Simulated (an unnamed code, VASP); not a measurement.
# Cross-check of Ga2S3 between VASP and the unnamed code, part 2 of 2

Aim: how closely do two programs agree when they are given the same cell, functional and k mesh? The cell is taken from a series of runs on this material, whose earlier steps may have relaxed, scaled, displaced or heated it; both programs get it as it stands.

VASP 6.6.1 and the unnamed code.

So far: The structure; the unnamed code: relaxation of cell and atoms, PBEsol.

## (3) VASP: relaxation of cell and atoms, PBEsol

Level of this step: PBEsol; plane waves and PAW (Ga_d, S) (VASP).

The same cell, functional, mesh and smearing now go to VASP, with its own data sets.

Lines of VASP's logs that name or quote its potential files are left out.

The input, INCAR:

```
SYSTEM = Ga2S3
PREC = Accurate
ENCUT = 500
EDIFF = 1E-07
NELM = 120
ISMEAR = 0
SIGMA = 0.02
LREAL = .FALSE.
ALGO = Normal
GGA = PS
NBANDS = 54
LORBIT = 11
LWAVE = .FALSE.
LCHARG = .FALSE.
ISIF = 3
IBRION = 2
NSW = 80
EDIFFG = -0.005
LASPH = .TRUE.
GGA_COMPAT = .FALSE.
NELMIN = 4
EFERMI = MIDGAP
KPAR = 2
```

The input, POSCAR:

```
Ga2S3
1.0
    5.5535000000     -3.1975000000      0.0000000000
    5.5535000000      3.1975000000      0.0000000000
   -3.6339230000      0.0000000000      6.0074160000
Ga S
4 6
Direct
    0.6397901011      0.4444700073      0.1251200183
    0.4444699623      0.6397900561      0.6251200183
    0.2681999719      0.1323200658      0.1155899641
    0.1323200207      0.2681999269      0.6155899641
    0.9089001260      0.0810999697      0.9838000232
    0.0810999247      0.9089000810      0.4838000232
    0.4303001098      0.2452999535      0.4998999570
    0.2452999084      0.4303000648      0.9998999570
    0.5901000068      0.7581000068      0.0083999510
    0.7580999617      0.5900999617      0.5083999510
```

The input, KPOINTS:

```
Automatic mesh
0
Gamma
4 4 4
0 0 0
```

The projector-augmented-wave data sets are Ga_d and S (PBE family, release 64).

Launch:

```sh
$ mpirun -np 2 vasp_std
```

Numbers of over 12 decimals in the logs are rounded to 6 here.

The log of the run:

```text
[banner, memory and clock lines left out]
running    2 mpi-ranks, on    1 nodes
 distrk:  each k-point on    1 cores,    2 groups
 distr:  one band on    1 cores,    1 groups

 POSCAR found type information on POSCAR GaS
 POSCAR found :  2 types and      10 ions
|                                                                             |
|               ----> ADVICE to this user running VASP <----                  |
|                                                                             |
|     You enforced a specific xc type in the INCAR file but a different       |
|     [... a line on the potential file left out ...]
|     I HOPE YOU KNOW WHAT YOU ARE DOING!                                     |
|                                                                             |

 LDA part: xc-table for (Slater+PW92), standard interpolation
 POSCAR, INCAR and KPOINTS ok, starting setup
 FFT: planning ... GRIDC
 FFT: planning ... GRID_SOFT
 FFT: planning ... GRID
 WAVECAR not read
 entering main loop
       N       E                     dE             d eps       ncg     rms          rms(c)
DAV:   1     0.914451141330E+03    0.91445E+03   -0.37991E+04  2864   0.220E+03
DAV:   2     0.128850930728E+03   -0.78560E+03   -0.75460E+03  2816   0.640E+02
DAV:   3    -0.339627216017E+02   -0.16281E+03   -0.15752E+03  3086   0.192E+02
DAV:   4    -0.477942139130E+02   -0.13831E+02   -0.13728E+02  3456   0.578E+01
DAV:   5    -0.482323616429E+02   -0.43815E+00   -0.43734E+00  3632   0.104E+01    0.156E+01
DAV:   6    -0.466137131683E+02    0.16186E+01   -0.29025E+00  4032   0.286E+01    0.108E+01
DAV:   7    -0.465006234909E+02    0.11309E+00   -0.19645E+00  3768   0.818E+00    0.264E+00
DAV:   8    -0.464856527939E+02    0.14971E-01   -0.45979E-01  3512   0.703E+00    0.208E+00
DAV:   9    -0.464871744627E+02   -0.15217E-02   -0.48592E-02  3456   0.211E+00    0.362E-01
DAV:  10    -0.464865014628E+02    0.67300E-03   -0.72328E-03  3658   0.113E+00    0.165E-01
DAV:  11    -0.464869967304E+02   -0.49527E-03   -0.38113E-03  3032   0.864E-01    0.126E-01
DAV:  12    -0.464870858359E+02   -0.89106E-04   -0.74491E-04  3252   0.661E-01    0.629E-02
DAV:  13    -0.464871298043E+02   -0.43968E-04   -0.35435E-04  3634   0.167E-01    0.303E-02
DAV:  14    -0.464871407556E+02   -0.10951E-04   -0.52566E-05  3278   0.772E-02    0.134E-02
DAV:  15    -0.464871415378E+02   -0.78224E-06   -0.68853E-06  3160   0.630E-02    0.330E-03
DAV:  16    -0.464871421320E+02   -0.59422E-06   -0.40775E-06  3756   0.190E-02    0.170E-03
DAV:  17    -0.464871421250E+02    0.70067E-08   -0.31328E-07  2242   0.462E-03
   1 F= -.46487142E+02 E0= -.46487142E+02  d E =-.464871E+02
[... from here on, the cycles between the ionic steps are left out ...]
   2 F= -.46489982E+02 E0= -.46489982E+02  d E =-.284032E-02
  10 F= -.46493637E+02 E0= -.46493637E+02  d E =-.446304E-03
  11 F= -.46493775E+02 E0= -.46493775E+02  d E =-.583923E-03
  12 F= -.46493881E+02 E0= -.46493881E+02  d E =-.105713E-03
  13 F= -.46493917E+02 E0= -.46493917E+02  d E =-.141875E-03
  14 F= -.46493955E+02 E0= -.46493955E+02  d E =-.386536E-04
  15 F= -.46493957E+02 E0= -.46493957E+02  d E =-.405167E-04
  16 F= -.46493981E+02 E0= -.46493981E+02  d E =-.241575E-04
  17 F= -.46493988E+02 E0= -.46493988E+02  d E =-.304596E-04
  18 F= -.46493994E+02 E0= -.46493994E+02  d E =-.366286E-04
 curvature:  -1.67 expect dE=-0.343E-04 dE for cont linesearch -0.200E-07
 trial: gam= 1.19389 g(F)=  0.147E-04 g(S)=  0.581E-05 ort =-0.573E-06 (trialstep = 0.858E+00)
 search vector abs. value=  0.581E-04
 bond charge predicted
       N       E                     dE             d eps       ncg     rms          rms(c)
DAV:   1    -0.464939954822E+02   -0.16342E-05   -0.32066E-03  2754   0.242E-01    0.365E-02
DAV:   2    -0.464940122420E+02   -0.16760E-04   -0.25611E-04  3658   0.103E-01    0.154E-02
DAV:   3    -0.464940103198E+02    0.19222E-05   -0.13707E-05  3324   0.391E-02    0.113E-02
DAV:   4    -0.464940088497E+02    0.14701E-05   -0.58947E-06  3540   0.524E-02    0.407E-03
DAV:   5    -0.464940088785E+02   -0.28775E-07   -0.19202E-06  3072   0.315E-02    0.155E-03
DAV:   6    -0.464940089903E+02   -0.11184E-06   -0.11375E-06  3080   0.604E-03    0.157E-03
DAV:   7    -0.464940089906E+02   -0.26012E-09   -0.50649E-08  1596   0.193E-03
  19 F= -.46494009E+02 E0= -.46494009E+02  d E =-.151712E-04
 trial-energy change:   -0.000015  1 .order   -0.000012   -0.000017   -0.000007
 step:   1.0278(harm=  1.4137)  dis= 0.00068  next Energy=   -46.494010 (dE=-0.159E-04)
 reached required accuracy - stopping structural energy minimisation
```

OUTCAR, selected parts (step 3):

```text
ion  position               nearest neighbor table
   1  0.640  0.444  0.125-   5 2.19  10 2.31   8 2.31   9 2.33
   2  0.444  0.640  0.625-   6 2.19   9 2.31   7 2.31  10 2.33
   3  0.268  0.132  0.116-   5 2.20   8 2.31   7 2.32   9 2.32
   4  0.132  0.268  0.616-   6 2.20   7 2.31   8 2.32  10 2.32
   5  0.909  0.081  0.984-   1 2.19   3 2.20
   6  0.081  0.909  0.484-   2 2.19   4 2.20
   7  0.430  0.245  0.500-   4 2.31   2 2.31   3 2.32
   8  0.245  0.430  1.000-   3 2.31   1 2.31   4 2.32
   9  0.590  0.758  0.008-   2 2.31   3 2.32   1 2.33
  10  0.758  0.590  0.508-   1 2.31   4 2.32   2 2.33

  LATTYP: Found a base centered monoclinic cell.
 ALAT       =    11.1070000000
 B/A-ratio  =     0.5757630323
 C/A-ratio  =     0.6321239010
 COS(beta)  =    -0.5175791074

 Subroutine GETGRP returns: Found  2 space group operations
 (whereof  1 operations were pure point group operations)

The static configuration has the point symmetry C_1 .
 The point group associated with its full space group is C_1h.

 Found     24 irreducible k-points:

   k-points           NKPTS =     24   k-points in BZ     NKDIM =     24   number of bands    NBANDS=     54

   dimension x,y,z NGX =    48 NGY =   48 NGZ =   54
   dimension x,y,z NGXF=    96 NGYF=   96 NGZF=  108

   ENCUT  =  500.0 eV  36.75 Ry    6.06 a.u.  11.68 11.68 12.80*2*pi/ulx,y,z

   NELECT =      88.0000    total number of electrons

 k-points in reciprocal lattice and weights: Automatic mesh
   0.00000000  0.00000000  0.00000000       0.016
   0.25000000  0.00000000  0.00000000       0.062
   0.50000000  0.00000000  0.00000000       0.031
   0.25000000  0.25000000  0.00000000       0.031
   0.50000000  0.25000000  0.00000000       0.062
  -0.25000000  0.25000000  0.00000000       0.031
   0.50000000  0.50000000  0.00000000       0.016
   0.00000000  0.00000000  0.25000000       0.031
   0.25000000  0.00000000  0.25000000       0.062
[...]
-0.25000000  0.25000000  0.50000000       0.031
   0.50000000  0.50000000  0.50000000       0.016

 average (electrostatic) potential at core
       1 -66.4126       2 -66.4126       3 -66.4094       4 -66.4094       5 -86.9536
       6 -86.9536       7 -87.8762       8 -87.8762       9 -87.8273      10 -87.8273

 E-fermi :   4.4596

 k-point     1 :       0.0000    0.0000    0.0000
  band No.  band energies     occupation
    ...
     40       2.1989      2.00000
     41       2.4865      2.00000
     42       2.8759      2.00000
     43       3.0456      2.00000
     44       3.5631      2.00000
     45       5.3561      0.00000
     46       5.8169      0.00000
     47       6.6061      0.00000
     48       6.9346      0.00000
     49       7.7004      0.00000
    ...

 k-point     2 :       0.2500    0.0000    0.0000
  band No.  band energies     occupation
    ...
     40       1.7171      2.00000
     41       2.0204      2.00000
     42       2.4276      2.00000
     43       2.7505      2.00000
     44       3.5020      2.00000
     45       6.0553      0.00000
     46       6.2105      0.00000
     47       6.5388      0.00000
     48       6.9420      0.00000
     49       7.6912      0.00000
    ...

 k-point     3 :       0.5000    0.0000    0.0000
  band No.  band energies     occupation
    ...
     40       1.6707      2.00000
     41       2.0268      2.00000
     42       2.1731      2.00000
     43       2.3500      2.00000
     44       3.4183      2.00000
     45       5.9758      0.00000
     46       6.1066      0.00000
     47       6.6526      0.00000
     48       6.8994      0.00000
     49       7.3312      0.00000
    ...

  Total        0.0094951      0.0218011     -0.0002481      0.0000000      0.0000000      0.0128419
  in kB        0.0715326      0.1642414     -0.0018694      0.0000000      0.0000000      0.0967460
  external PRESSURE =       0.0779682 kB  Pullay stress =       0.0000000 kB

  energy-cutoff  :      500.00
  volume of cell :      212.67
      direct lattice vectors                 reciprocal lattice vectors
     5.553784483 -3.191452118  0.012204535     0.089909294 -0.156668495  0.054337037
     5.553784483  3.191452118  0.012204535     0.089909294  0.156668495  0.054337037
    -3.620882080  0.000000000  5.991326916    -0.000366297  0.000000000  0.166686562

 POSITION                                       TOTAL-FORCE (eV/Angst)
 -----------------------------------------------------------------------------------
      5.55899     -0.61961      0.76111        -0.000651     -0.000198     -0.001507
      3.74855      0.61961      3.75677        -0.000651      0.000198     -0.001507
      1.80555     -0.42933      0.69916         0.001687      0.004039     -0.000882
     -0.00489      0.42933      3.69482         0.001687     -0.004039     -0.000882
      1.93710     -2.64500      5.88809         0.000767      0.002046     -0.002668
      3.74755      2.64500      2.89242         0.000767     -0.002046     -0.002668
      1.94129     -0.61696      3.01453        -0.002459      0.000896      0.002684
      3.75173      0.61696      0.01886        -0.002459     -0.000896      0.002684
      7.46691      0.52898      0.07385         0.000656      0.002096      0.002373
      5.65646     -0.52898      3.06952         0.000656     -0.002096      0.002373
 -----------------------------------------------------------------------------------
    total drift:                               -0.000834     -0.000021      0.000122

  FREE ENERGIE OF THE ION-ELECTRON SYSTEM (eV)
  ---------------------------------------------------
  free  energy   TOTEN  =       -46.4940089906 eV

  energy  without entropy=      -46.4940089906  energy(sigma->0) =      -46.49400899

 reached required accuracy - stopping structural energy minimisation

 total charge
# of ion       s       p       d       tot
------------------------------------------
    1        0.829   0.797  10.065  11.691
    2        0.829   0.797  10.065  11.691
    3        0.830   0.791  10.064  11.685
    4        0.830   0.791  10.064  11.685
    5        1.343   2.366   0.000   3.709
    6        1.343   2.366   0.000   3.709
    7        1.337   2.371   0.000   3.708
    8        1.337   2.371   0.000   3.708
    9        1.336   2.370   0.000   3.706
   10        1.336   2.370   0.000   3.706
--------------------------------------------------
tot         11.351  17.387  40.259  68.997

[... 3 further parts left out ...]
```

The run keeps the 2 symmetry operations of its start, so it cannot find a distortion of lower symmetry.

## (4) Comparison

Known differences besides the potentials themselves: the cutoff is 420 eV in the unnamed code and 500 eV in VASP; the unnamed code makes its cores anew for this functional, VASP keeps those of its PBE data sets; the unnamed code adds a Pulay correction to the stress that steers its cell, VASP none. Total energies have different zeros and are not compared.

Compared:

| quantity | unnamed code | VASP | difference |
| --- | --- | --- | --- |
| volume (Å³) | 213.34 | 212.67 | +0.32 % |
| edge a after relaxation, in the typed setting (Å) | 6.413 | 6.405 | +0.12 % |
| edge c after relaxation, in the typed setting (Å) | 7.004 | 7.000 | +0.05 % |

## (5) Summary of results

```yaml
difference_in_volume_relaxation_of_cell_and_atoms_pbesol: 0.32 %
```

What this shows: The difference in volume is 0.32 % (relaxation of cell and atoms, PBEsol), within the 1.2 % picked in this series as the mark of a large difference, as far as the stopping tolerances let one tell. 1 further pair of this series is not shown here. How closely two codes agree says nothing of how well the functional describes the real material.

[Lines on the potential files, build, host, timing and source positions are cut from VASP's logs without a mark.]

[Logs are printed without paths, hosts, clocks, repeated set-up lines and the standing remarks that a program may print on its own settings, such as how far it seeks lower states.]

[Hosts, paths, dates, database ids (printed as entryN), source tags and the programs' standing remarks are cut or masked in the printed files.]

[VASP runs that did not converge can be left out without a line of their own.]
